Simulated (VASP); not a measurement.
# InNi2SbO6: structure and properties in VASP, part 4 of 12

Wanted: the relaxed cell of InNi2SbO6 and its properties. The start is a computed cell from the Materials Project.

VASP 6.6.1; PBEsol, DFT+U (Ni d 5 eV), spin-polarised from an antiferromagnetic start; plane waves and PAW (In_d, Ni, Sb, O).

Still holding for the runs below: The magnetic state follows from one typed start and may not be the lowest.

So far, gap on the k-mesh (eV): step 2 (full relaxation (PBEsol + U)) 1.58.

### 4. Density, ELF and potential (PBEsol + U)

A single point on the relaxed cell gives a clean self-consistent state, with density, ELF and potential written out.

INCAR reads:

```
SYSTEM = InNi2SbO6
PREC = Accurate
ENCUT = 520
EDIFF = 1E-06
NELM = 100
ISMEAR = 0
SIGMA = 0.05
LREAL = .FALSE.
ALGO = Normal
GGA = PS
NBANDS = 52
ISPIN = 2
MAGMOM = 0 1 -1 0 0 0 0 0 0 0
LDAU = .TRUE.
LDAUTYPE = 2
LDAUL = -1 2 -1 -1
LDAUU = 0 5 0 0
LDAUJ = 0 0 0 0
LDAUPRINT = 1
LASPH = .TRUE.
LMAXMIX = 4
LORBIT = 11
LWAVE = .FALSE.
LCHARG = .TRUE.
ISIF = 2
LELF = .TRUE.
LVHAR = .TRUE.
```

POSCAR reads:

```
InNi2SbO6
1.0
    2.5991060350      1.5006419776      4.6602525691
   -2.5991470921      1.5005708647      4.6602525691
    0.0000410571     -3.0012128423      4.6602525691
In Ni Sb O
1 2 1 6
Direct
    0.2065022235      0.2065022235      0.2065022235
    0.9995977795      0.9995977795      0.9995977795
    0.4944975019      0.4944975019      0.4944975019
    0.6966819362      0.6966819362      0.6966819362
    0.7827743529      0.0912585939      0.4079672835
    0.0912585939      0.4079672835      0.7827743529
    0.4079672835      0.7827743529      0.0912585939
    0.2966428013      0.8790321600      0.6214436973
    0.8790321600      0.6214436973      0.2966428013
    0.6214436973      0.2966428013      0.8790321600
```

KPOINTS reads:

```
Automatic mesh
0
Gamma
6 6 6
0 0 0
```

The projector-augmented-wave data sets are In_d, Ni, Sb and O (PBE family, release 64).

Run with:

```sh
$ mpirun -np 8 vasp_std
```

What it wrote:

```text
[banner, memory and clock lines left out]
running    8 mpi-ranks, on    1 nodes
 distrk:  each k-point on    8 cores,    1 groups
 distr:  one band on    1 cores,    8 groups

 POSCAR found type information on POSCAR InNiSbO
 POSCAR found :  4 types and      10 ions
 [... a notice as in an earlier step ...]

 [... a notice as in an earlier step ...]

 LDA part: xc-table for (Slater+PW92), standard interpolation
|                                                                             |
|           W    W    AA    RRRRR   N    N  II  N    N   GGGG   !!!           |
|           W    W   A  A   R    R  NN   N  II  NN   N  G    G  !!!           |
|           W    W  A    A  R    R  N N  N  II  N N  N  G       !!!           |
|           W WW W  AAAAAA  RRRRR   N  N N  II  N  N N  G  GGG   !            |
|           WW  WW  A    A  R   R   N   NN  II  N   NN  G    G                |
|           W    W  A    A  R    R  N    N  II  N    N   GGGG   !!!           |
|                                                                             |
|     The number of bands has been changed from the values supplied in        |
|     The orbitals not found in the WAVECAR file will be initialized with     |
|     random numbers, which is usually adequate. For correlated               |
|     calculations, however, you should redo the groundstate calculation.     |
|     I found NBANDS = 52. Now, NBANDS = 56.                                  |
|                                                                             |

 POSCAR, INCAR and KPOINTS ok, starting setup
 FFT: planning ... GRIDC
 FFT: planning ... GRID_SOFT
 FFT: planning ... GRID
 WAVECAR not read
 entering main loop
       N       E                     dE             d eps       ncg     rms          rms(c)
DAV:   1     0.893059529884E+03    0.89306E+03   -0.32572E+04  9024   0.164E+03
DAV:   2     0.876783612164E+02   -0.80538E+03   -0.73522E+03  9392   0.459E+02
DAV:   3    -0.573800631232E+02   -0.14506E+03   -0.13940E+03 10128   0.191E+02
DAV:   4    -0.652279938787E+02   -0.78479E+01   -0.77476E+01 10760   0.477E+01
DAV:   5    -0.654301894583E+02   -0.20220E+00   -0.20206E+00 10952   0.829E+00    0.297E+01
DAV:   6    -0.597593241432E+02    0.56709E+01   -0.61268E+01 13688   0.835E+01    0.296E+01
DAV:   7    -0.600631522550E+02   -0.30383E+00   -0.11240E+01 11504   0.522E+01    0.134E+01
DAV:   8    -0.603564662104E+02   -0.29331E+00   -0.22932E+00 12216   0.108E+01    0.928E+00
DAV:   9    -0.604240442367E+02   -0.67578E-01   -0.26710E-01 10920   0.899E+00    0.381E+00
DAV:  10    -0.604439808226E+02   -0.19937E-01   -0.86816E-02 16264   0.433E+00    0.995E-01
DAV:  11    -0.604464967921E+02   -0.25160E-02   -0.43112E-02 10736   0.196E+00    0.609E-01
DAV:  12    -0.604477029687E+02   -0.12062E-02   -0.32284E-03 12560   0.826E-01    0.239E-01
DAV:  13    -0.604480558936E+02   -0.35292E-03   -0.10206E-03 13120   0.250E-01    0.660E-02
DAV:  14    -0.604480964281E+02   -0.40534E-04   -0.25431E-04 11032   0.109E-01    0.436E-02
DAV:  15    -0.604481026661E+02   -0.62381E-05   -0.35265E-05 11232   0.885E-02    0.242E-02
DAV:  16    -0.604481143330E+02   -0.11667E-04   -0.25024E-05 13336   0.396E-02    0.987E-03
DAV:  17    -0.604481193550E+02   -0.50220E-05   -0.73474E-06 10088   0.234E-02    0.818E-03
DAV:  18    -0.604481235719E+02   -0.42169E-05   -0.61165E-06  6096   0.202E-02    0.550E-03
DAV:  19    -0.604481274827E+02   -0.39109E-05   -0.87935E-06  8056   0.225E-02    0.387E-03
DAV:  20    -0.604481299747E+02   -0.24919E-05   -0.81890E-06  7704   0.208E-02    0.276E-03
DAV:  21    -0.604481313116E+02   -0.13370E-05   -0.58379E-06  7576   0.166E-02    0.196E-03
DAV:  22    -0.604481318744E+02   -0.56272E-06   -0.37884E-06  5728   0.148E-02
   1 F= -.60448132E+02 E0= -.60448132E+02  d E =-.554220E-13  mag=     0.0000
```

Elapsed: 61 s, on 8 MPI ranks of Intel Xeon 6975P-C (Granite Rapids), shared host; peak memory 1.8 GiB; 8.1 min of CPU time.

From OUTCAR (step 4):

```text
The static configuration has the point symmetry C_3 .

 Found     40 irreducible k-points:

   k-points           NKPTS =     40   k-points in BZ     NKDIM =     40   number of bands    NBANDS=     56

   NELECT =      74.0000    total number of electrons

atom =   2  type =  2  l = 2

 onsite density matrix

spin component  1

  0.9990 -0.0271  0.0000 -0.0071 -0.0000
 -0.0271  1.0130 -0.0000 -0.0000 -0.0071
  0.0000 -0.0000  0.9765  0.0000  0.0000
 -0.0071 -0.0000  0.0000  1.0130  0.0271
 -0.0000 -0.0071  0.0000  0.0271  0.9990

spin component  2

  0.6978  0.3665  0.0000  0.0855 -0.0000
  0.3665  0.4650  0.0000 -0.0000  0.0855
  0.0000  0.0000  0.9741 -0.0000  0.0000
  0.0855 -0.0000 -0.0000  0.4650 -0.3665
 -0.0000  0.0855  0.0000 -0.3665  0.6978

 occupancies and eigenvectors

  o =  0.1875  v =  0.0000  0.0000  0.0000  0.0000  0.0000 -0.3338  0.2897 -0.0000  0.7509  0.4908      0.0000  0.0000  0.0000  0.0000  0.0000  0.0000  0.0000  0.0000  0.0000  0.0000
  o =  0.1875  v =  0.0000  0.0000  0.0000  0.0000  0.0000  0.4908 -0.7509 -0.0000  0.2897  0.3338      0.0000  0.0000  0.0000  0.0000  0.0000  0.0000  0.0000  0.0000  0.0000  0.0000
  o =  0.9741  v =  0.0000  0.0000  0.0000  0.0000  0.0000 -0.0000 -0.0000  1.0000  0.0000 -0.0000      0.0000  0.0000  0.0000  0.0000  0.0000  0.0000  0.0000  0.0000  0.0000  0.0000
  o =  0.9753  v =  0.0000  0.0000  0.0000  0.0000  0.0000  0.4527  0.2136 -0.0000  0.5538 -0.6654      0.0000  0.0000  0.0000  0.0000  0.0000  0.0000  0.0000  0.0000  0.0000  0.0000
  o =  0.9753  v =  0.0000  0.0000  0.0000  0.0000  0.0000 -0.6654 -0.5538 -0.0000  0.2136 -0.4527      0.0000  0.0000  0.0000  0.0000  0.0000  0.0000  0.0000  0.0000  0.0000  0.0000
  o =  0.9765  v = -0.0000 -0.0000  1.0000  0.0000 -0.0000  0.0000  0.0000  0.0000  0.0000  0.0000      0.0000  0.0000  0.0000  0.0000  0.0000  0.0000  0.0000  0.0000  0.0000  0.0000
  o =  0.9771  v =  0.4618  0.2214 -0.0000  0.5739 -0.6390  0.0000  0.0000  0.0000  0.0000  0.0000      0.0000  0.0000  0.0000  0.0000  0.0000  0.0000  0.0000  0.0000  0.0000  0.0000
  o =  0.9771  v = -0.6390 -0.5739 -0.0000  0.2214 -0.4618  0.0000  0.0000  0.0000  0.0000  0.0000      0.0000  0.0000  0.0000  0.0000  0.0000  0.0000  0.0000  0.0000  0.0000  0.0000
  o =  1.0348  v =  0.3604 -0.2838 -0.0000 -0.7356 -0.4986  0.0000  0.0000  0.0000  0.0000  0.0000      0.0000  0.0000  0.0000  0.0000  0.0000  0.0000  0.0000  0.0000  0.0000  0.0000
  o =  1.0348  v = -0.4986  0.7356 -0.0000 -0.2838 -0.3604  0.0000  0.0000  0.0000  0.0000  0.0000      0.0000  0.0000  0.0000  0.0000  0.0000  0.0000  0.0000  0.0000  0.0000  0.0000

atom =   3  type =  2  l = 2

 onsite density matrix

spin component  1

  0.7100 -0.3716  0.0000  0.0433  0.0000
 -0.3716  0.4432 -0.0000 -0.0000  0.0433
  0.0000 -0.0000  0.9772  0.0000  0.0000
  0.0433 -0.0000  0.0000  0.4432  0.3716
  0.0000  0.0433  0.0000  0.3716  0.7100

spin component  2

 occupancies and eigenvectors

  o =  0.1794  v =  0.1438  0.2941  0.0000  0.7625 -0.5580  0.0000  0.0000  0.0000  0.0000  0.0000      0.0000  0.0000  0.0000  0.0000  0.0000  0.0000  0.0000  0.0000  0.0000  0.0000
  o =  0.1794  v =  0.5580  0.7625 -0.0000 -0.2941  0.1438  0.0000  0.0000  0.0000  0.0000  0.0000      0.0000  0.0000  0.0000  0.0000  0.0000  0.0000  0.0000  0.0000  0.0000  0.0000
  o =  0.9737  v = -0.2039  0.2074 -0.0000  0.5376  0.7914  0.0000  0.0000  0.0000  0.0000  0.0000      0.0000  0.0000  0.0000  0.0000  0.0000  0.0000  0.0000  0.0000  0.0000  0.0000
  o =  0.9737  v =  0.7914 -0.5376 -0.0000  0.2074  0.2039  0.0000  0.0000  0.0000  0.0000  0.0000      0.0000  0.0000  0.0000  0.0000  0.0000  0.0000  0.0000  0.0000  0.0000  0.0000
  o =  0.9760  v =  0.0000  0.0000  0.0000  0.0000  0.0000 -0.1731  0.2060 -0.0000  0.5339  0.8016      0.0000  0.0000  0.0000  0.0000  0.0000  0.0000  0.0000  0.0000  0.0000  0.0000
  o =  0.9760  v =  0.0000  0.0000  0.0000  0.0000  0.0000  0.8016 -0.5339 -0.0000  0.2060  0.1731      0.0000  0.0000  0.0000  0.0000  0.0000  0.0000  0.0000  0.0000  0.0000  0.0000
  o =  0.9772  v = -0.0000  0.0000 -1.0000 -0.0000 -0.0000  0.0000  0.0000  0.0000  0.0000  0.0000      0.0000  0.0000  0.0000  0.0000  0.0000  0.0000  0.0000  0.0000  0.0000  0.0000
  o =  0.9793  v =  0.0000  0.0000  0.0000  0.0000  0.0000  0.0000 -0.0000  1.0000  0.0000  0.0000      0.0000  0.0000  0.0000  0.0000  0.0000  0.0000  0.0000  0.0000  0.0000  0.0000
  o =  1.0290  v =  0.0000  0.0000  0.0000  0.0000  0.0000  0.1208  0.2952 -0.0000  0.7651 -0.5594      0.0000  0.0000  0.0000  0.0000  0.0000  0.0000  0.0000  0.0000  0.0000  0.0000
  o =  1.0290  v =  0.0000  0.0000  0.0000  0.0000  0.0000 -0.5594 -0.7651 -0.0000  0.2952 -0.1208      0.0000  0.0000  0.0000  0.0000  0.0000  0.0000  0.0000  0.0000  0.0000  0.0000

 E-fermi :   6.1287

 k-point     2 :       0.1667    0.0000    0.0000
  band No.  band energies     occupation
    ...
     33       4.7639      1.00000
     34       4.9524      1.00000
     35       5.1132      1.00000
     36       5.7005      1.00000
     37       5.8160      1.00000
     38       8.0675      0.00000
     39       9.7410      0.00000
     40       9.7911      0.00000
     41      11.1976      0.00000
     42      13.1089      0.00000
    ...

 k-point     5 :       0.1667    0.1667    0.0000
  band No.  band energies     occupation
    ...
     33       4.7458      1.00000
     34       4.9845      1.00000
     35       5.1551      1.00000
     36       5.6762      1.00000
     37       5.7551      1.00000
     38       8.2070      0.00000
     39       9.6911      0.00000
     40       9.8273      0.00000
     41      11.2182      0.00000
     42      13.1038      0.00000
    ...

 k-point     3 :       0.3333    0.0000    0.0000
  band No.  band energies     occupation
    ...
     33       4.6480      1.00000
     34       4.8066      1.00000
     35       4.9937      1.00000
     36       5.4785      1.00000
     37       5.8247      1.00000
     38       9.0276      0.00000
     39       9.8722      0.00000
     40      10.0017      0.00000
     41      11.0582      0.00000
     42      12.9218      0.00000
    ...

  Total        0.0012018      0.0012018     -0.0226046     -0.0003135      0.0000000     -0.0000000
  in kB        0.0176551      0.0176551     -0.3320880     -0.0046059      0.0000000     -0.0000000
  external PRESSURE =      -0.0989259 kB  Pullay stress =       0.0000000 kB

 POSITION                                       TOTAL-FORCE (eV/Angst)
 -----------------------------------------------------------------------------------
      0.00000     -0.00000      2.88706         0.000000     -0.000000      0.005782
      0.00000     -0.00000     13.97513         0.000000     -0.000000      0.003541
      0.00000     -0.00000      6.91345         0.000000      0.000000     -0.006622
      0.00000      0.00000      9.74014         0.000000     -0.000000     -0.000269
      1.79734      0.08721      5.97444         0.005001      0.001363     -0.000666
     -0.82314     -1.60014      5.97444        -0.001320     -0.005013     -0.000666
     -0.97419      1.51293      5.97444        -0.003681      0.003650     -0.000666
     -1.51370     -0.10088      8.37503        -0.001071     -0.003383     -0.000144
      0.66949      1.36134      8.37503        -0.002394      0.002619     -0.000144
      0.84422     -1.26046      8.37503         0.003465      0.000764     -0.000144
 -----------------------------------------------------------------------------------
    total drift:                               -0.000000     -0.000000     -0.000564

  FREE ENERGIE OF THE ION-ELECTRON SYSTEM (eV)
  ---------------------------------------------------
  free  energy   TOTEN  =       -60.4481318744 eV

  energy  without entropy=      -60.4481318744  energy(sigma->0) =      -60.44813187

[... 20 parts as in an earlier step ...]
```

With spin, VASP writes an ELF for each channel.

Numbers from this step:

| Quantity | Value |
| --- | --- |
| SCF cycles | 22 |
| bands | 56 |
| Fermi energy | 6.129 eV |
| pressure | -0.009893 GPa |

Valence electrons inside each PAW sphere by angular momentum. Sphere charges, by row:

| atom | s (e) | p (e) | d (e) | tot (e) |
| --- | --- | --- | --- | --- |
| In1 | 0.641 | 0.655 | 10.07 | 11.37 |
| Ni2 | 0.364 | 0.477 | 8.27 | 9.112 |
| Ni3 | 0.351 | 0.449 | 8.245 | 9.045 |
| Sb4 | 0.955 | 1.049 | 0.271 | 2.275 |
| O5 | 1.561 | 3.445 | 0 | 5.006 |
| O6 | 1.561 | 3.445 | 0 | 5.006 |
| O7 | 1.561 | 3.445 | 0 | 5.006 |
| O8 | 1.56 | 3.461 | 0 | 5.021 |
| O9 | 1.56 | 3.461 | 0 | 5.021 |
| O10 | 1.56 | 3.461 | 0 | 5.021 |

Spin density in the ac plane of the conventional cell at fractional y = 0.000, with atoms of In and Ni and Sb and O within 0.2 Å of it.

Ten even steps from '_' (-2.4 e/Å³) to '@' (2.1 e/Å³), each cell a mean:
```
%%##++++++++++++++++++++++##
++++++++++++++++++++++++++++
++++++++++++++++++++++++++++
++++++++++++++++++++++++++++
++++++++++++++++++++++++++++
++++++++++++++++++++++++++++
++++++++++++++++++++++++++++
++++++++++++++++++++++++++++
++++++++++++++++++++++++++++
++++++++++++++++++++++++++++
====++++++++++++++++++++++==
__::++++++++++++++++++++==..
--==++++++++++++++++++++==::
++++++++++++++++++++++++++++
++++++++++++++++++++++++++++
++++++++++++++++++++++++++++
++++++++++++++++++++++++++++
++++++++++++++++++++++++++++
++++++++++++++++++++++++++++
++++++++++++++++++++++++++++
++++++++++++++++++++++++++++
++++++++++++++++++++++++++++
++++++++++++++++++++++++++++
@@**++++++++++++++++++++**@@
```
Columns run along a (5.2 Å), rows up along c (14.0 Å), edges of the conventional cell, whose origin can differ from the input's. Atoms in or near the plane, at fractional coordinates: In at (0.00, 0.79), Ni at (0.00, 0.00), Ni at (0.00, 0.51), Sb at (0.00, 0.30), O at (0.35, 0.24), O at (0.31, 0.91), O at (0.34, 0.57), O at (0.64, 0.73), O at (0.72, 0.40).

Valence density in the ac plane of the conventional cell at fractional y = 0.000, with atoms of In and Ni and Sb and O within 0.2 Å of it. It is the smooth field of the valence electrons, not physical close to the nuclei.

Values in e/Å³, 24 rows by 14 columns, each cell a mean:
```
 7  3  1  0  1  0  0  0  0  0  0  0  2  5
 1  0  1  3  5  3  1  0  0  0  0  0  0  0
 0  0  1  3  6  4  1  0  0  0  0  0  0  0
 2  1  0  1  1  1  0  0  0  0  0  0  1  1
 9  5  1  0  0  0  0  0  0  0  0  0  3  8
 7  3  1  0  0  0  0  1  3  3  1  1  2  5
 1  0  0  0  0  0  0  2  5  5  2  1  0  1
 0  0  0  0  0  0  0  1  1  1  1  0  0  0
 0  0  0  0  0  1  0  0  0  0  0  0  0  0
 0  0  0  1  4  4  2  0  0  0  0  0  0  0
 2  1  1  2  5  5  2  0  0  0  0  0  0  2
11  4  1  0  1  1  0  0  0  0  0  0  2  8
 6  2  0  0  0  0  0  0  0  0  0  0  1  4
 0  0  0  0  0  0  0  0  1  3  4  2  1  0
 0  0  0  0  0  0  0  0  2  5  6  3  1  0
 0  0  0  0  0  0  0  0  0  1  1  1  0  0
 0  0  0  0  1  0  0  0  0  0  0  0  0  0
 0  0  1  2  4  4  2  0  0  0  0  0  0  0
 0  0  0  2  5  5  2  0  0  0  0  0  0  0
 0  0  0  0  1  1  0  0  0  0  0  0  0  0
 0  0  0  0  0  0  0  0  0  0  0  0  0  0
 0  0  0  0  0  0  0  1  2  3  2  1  0  0
 1  1  0  0  0  0  0  1  3  5  3  1  0  1
10  4  1  0  0  0  0  0  1  1  1  0  2  7
```
Columns run along a (5.2 Å), rows up along c (14.0 Å), edges of the conventional cell, whose origin can differ from the input's. Atoms in or near the plane, at fractional coordinates: In at (0.00, 0.79), Ni at (0.00, 0.00), Ni at (0.00, 0.51), Sb at (0.00, 0.30), O at (0.35, 0.24), O at (0.31, 0.91), O at (0.34, 0.57), O at (0.64, 0.73), O at (0.72, 0.40).

ELF of down spins in the ac plane of the conventional cell at fractional y = 0.000, with atoms of In and Ni and Sb and O within 0.2 Å of it. It is the smooth field of the valence electrons, not physical close to the nuclei.

Ten even steps from '_' (0.01) to '@' (0.80), each cell a mean:
```
____::++**++--........::::..
::::##@@%%@@%%--________..::
..::##@@##@@%%--________....
::::--**%%##==..______..::::
__..::........--++++--::..__
__..::..____++@@@@@@%%==::__
::::..____..++@@%%%%@@**::::
____________::++##%%##--..__
____::==****==::......______
__..++@@@@%%@@++..__________
....--@@%%%%@@##..____......
____..==##%%##--______....__
__....__........::++++::..__
......________==%%@@@@%%==..
::....______..++@@%%##@@##::
++++--..______::**%%%%%%##**
**##++++****==......::==####
####%%@@%%@@@@++..__..--**##
====##@@%%%%@@++..____..::==
__..--**%%##++..____________
________......::==++==::____
..__________::##@@@@@@##::..
--::..______--%%@@%%@@%%::::
__..--..____..++##%%##--____
```
Columns run along a (5.2 Å), rows up along c (14.0 Å), edges of the conventional cell, whose origin can differ from the input's. Atoms in or near the plane, at fractional coordinates: In at (0.00, 0.79), Ni at (0.00, 0.00), Ni at (0.00, 0.51), Sb at (0.00, 0.30), O at (0.35, 0.24), O at (0.31, 0.91), O at (0.34, 0.57), O at (0.64, 0.73), O at (0.72, 0.40).

In this run the pressure is -0.01 GPa, small enough to go on.

(Continued in part 5 of 12.)

[Lines on the potential files, build, host, timing and source positions are cut from VASP's logs without a mark.]

[Logs are printed without paths, hosts, clocks, repeated set-up lines and the standing remarks that a program may print on its own settings, such as how far it seeks lower states.]

[Hosts, paths, dates, database ids (printed as entryN), source tags and the programs' standing remarks are cut or masked in the printed files.]

[A measured line is paired with the nearest computed mode of its activity, which favours agreement.]

[In band tables of VASP the shares of atoms and orbitals are scaled to a sum of 1 inside the atoms' spheres.]
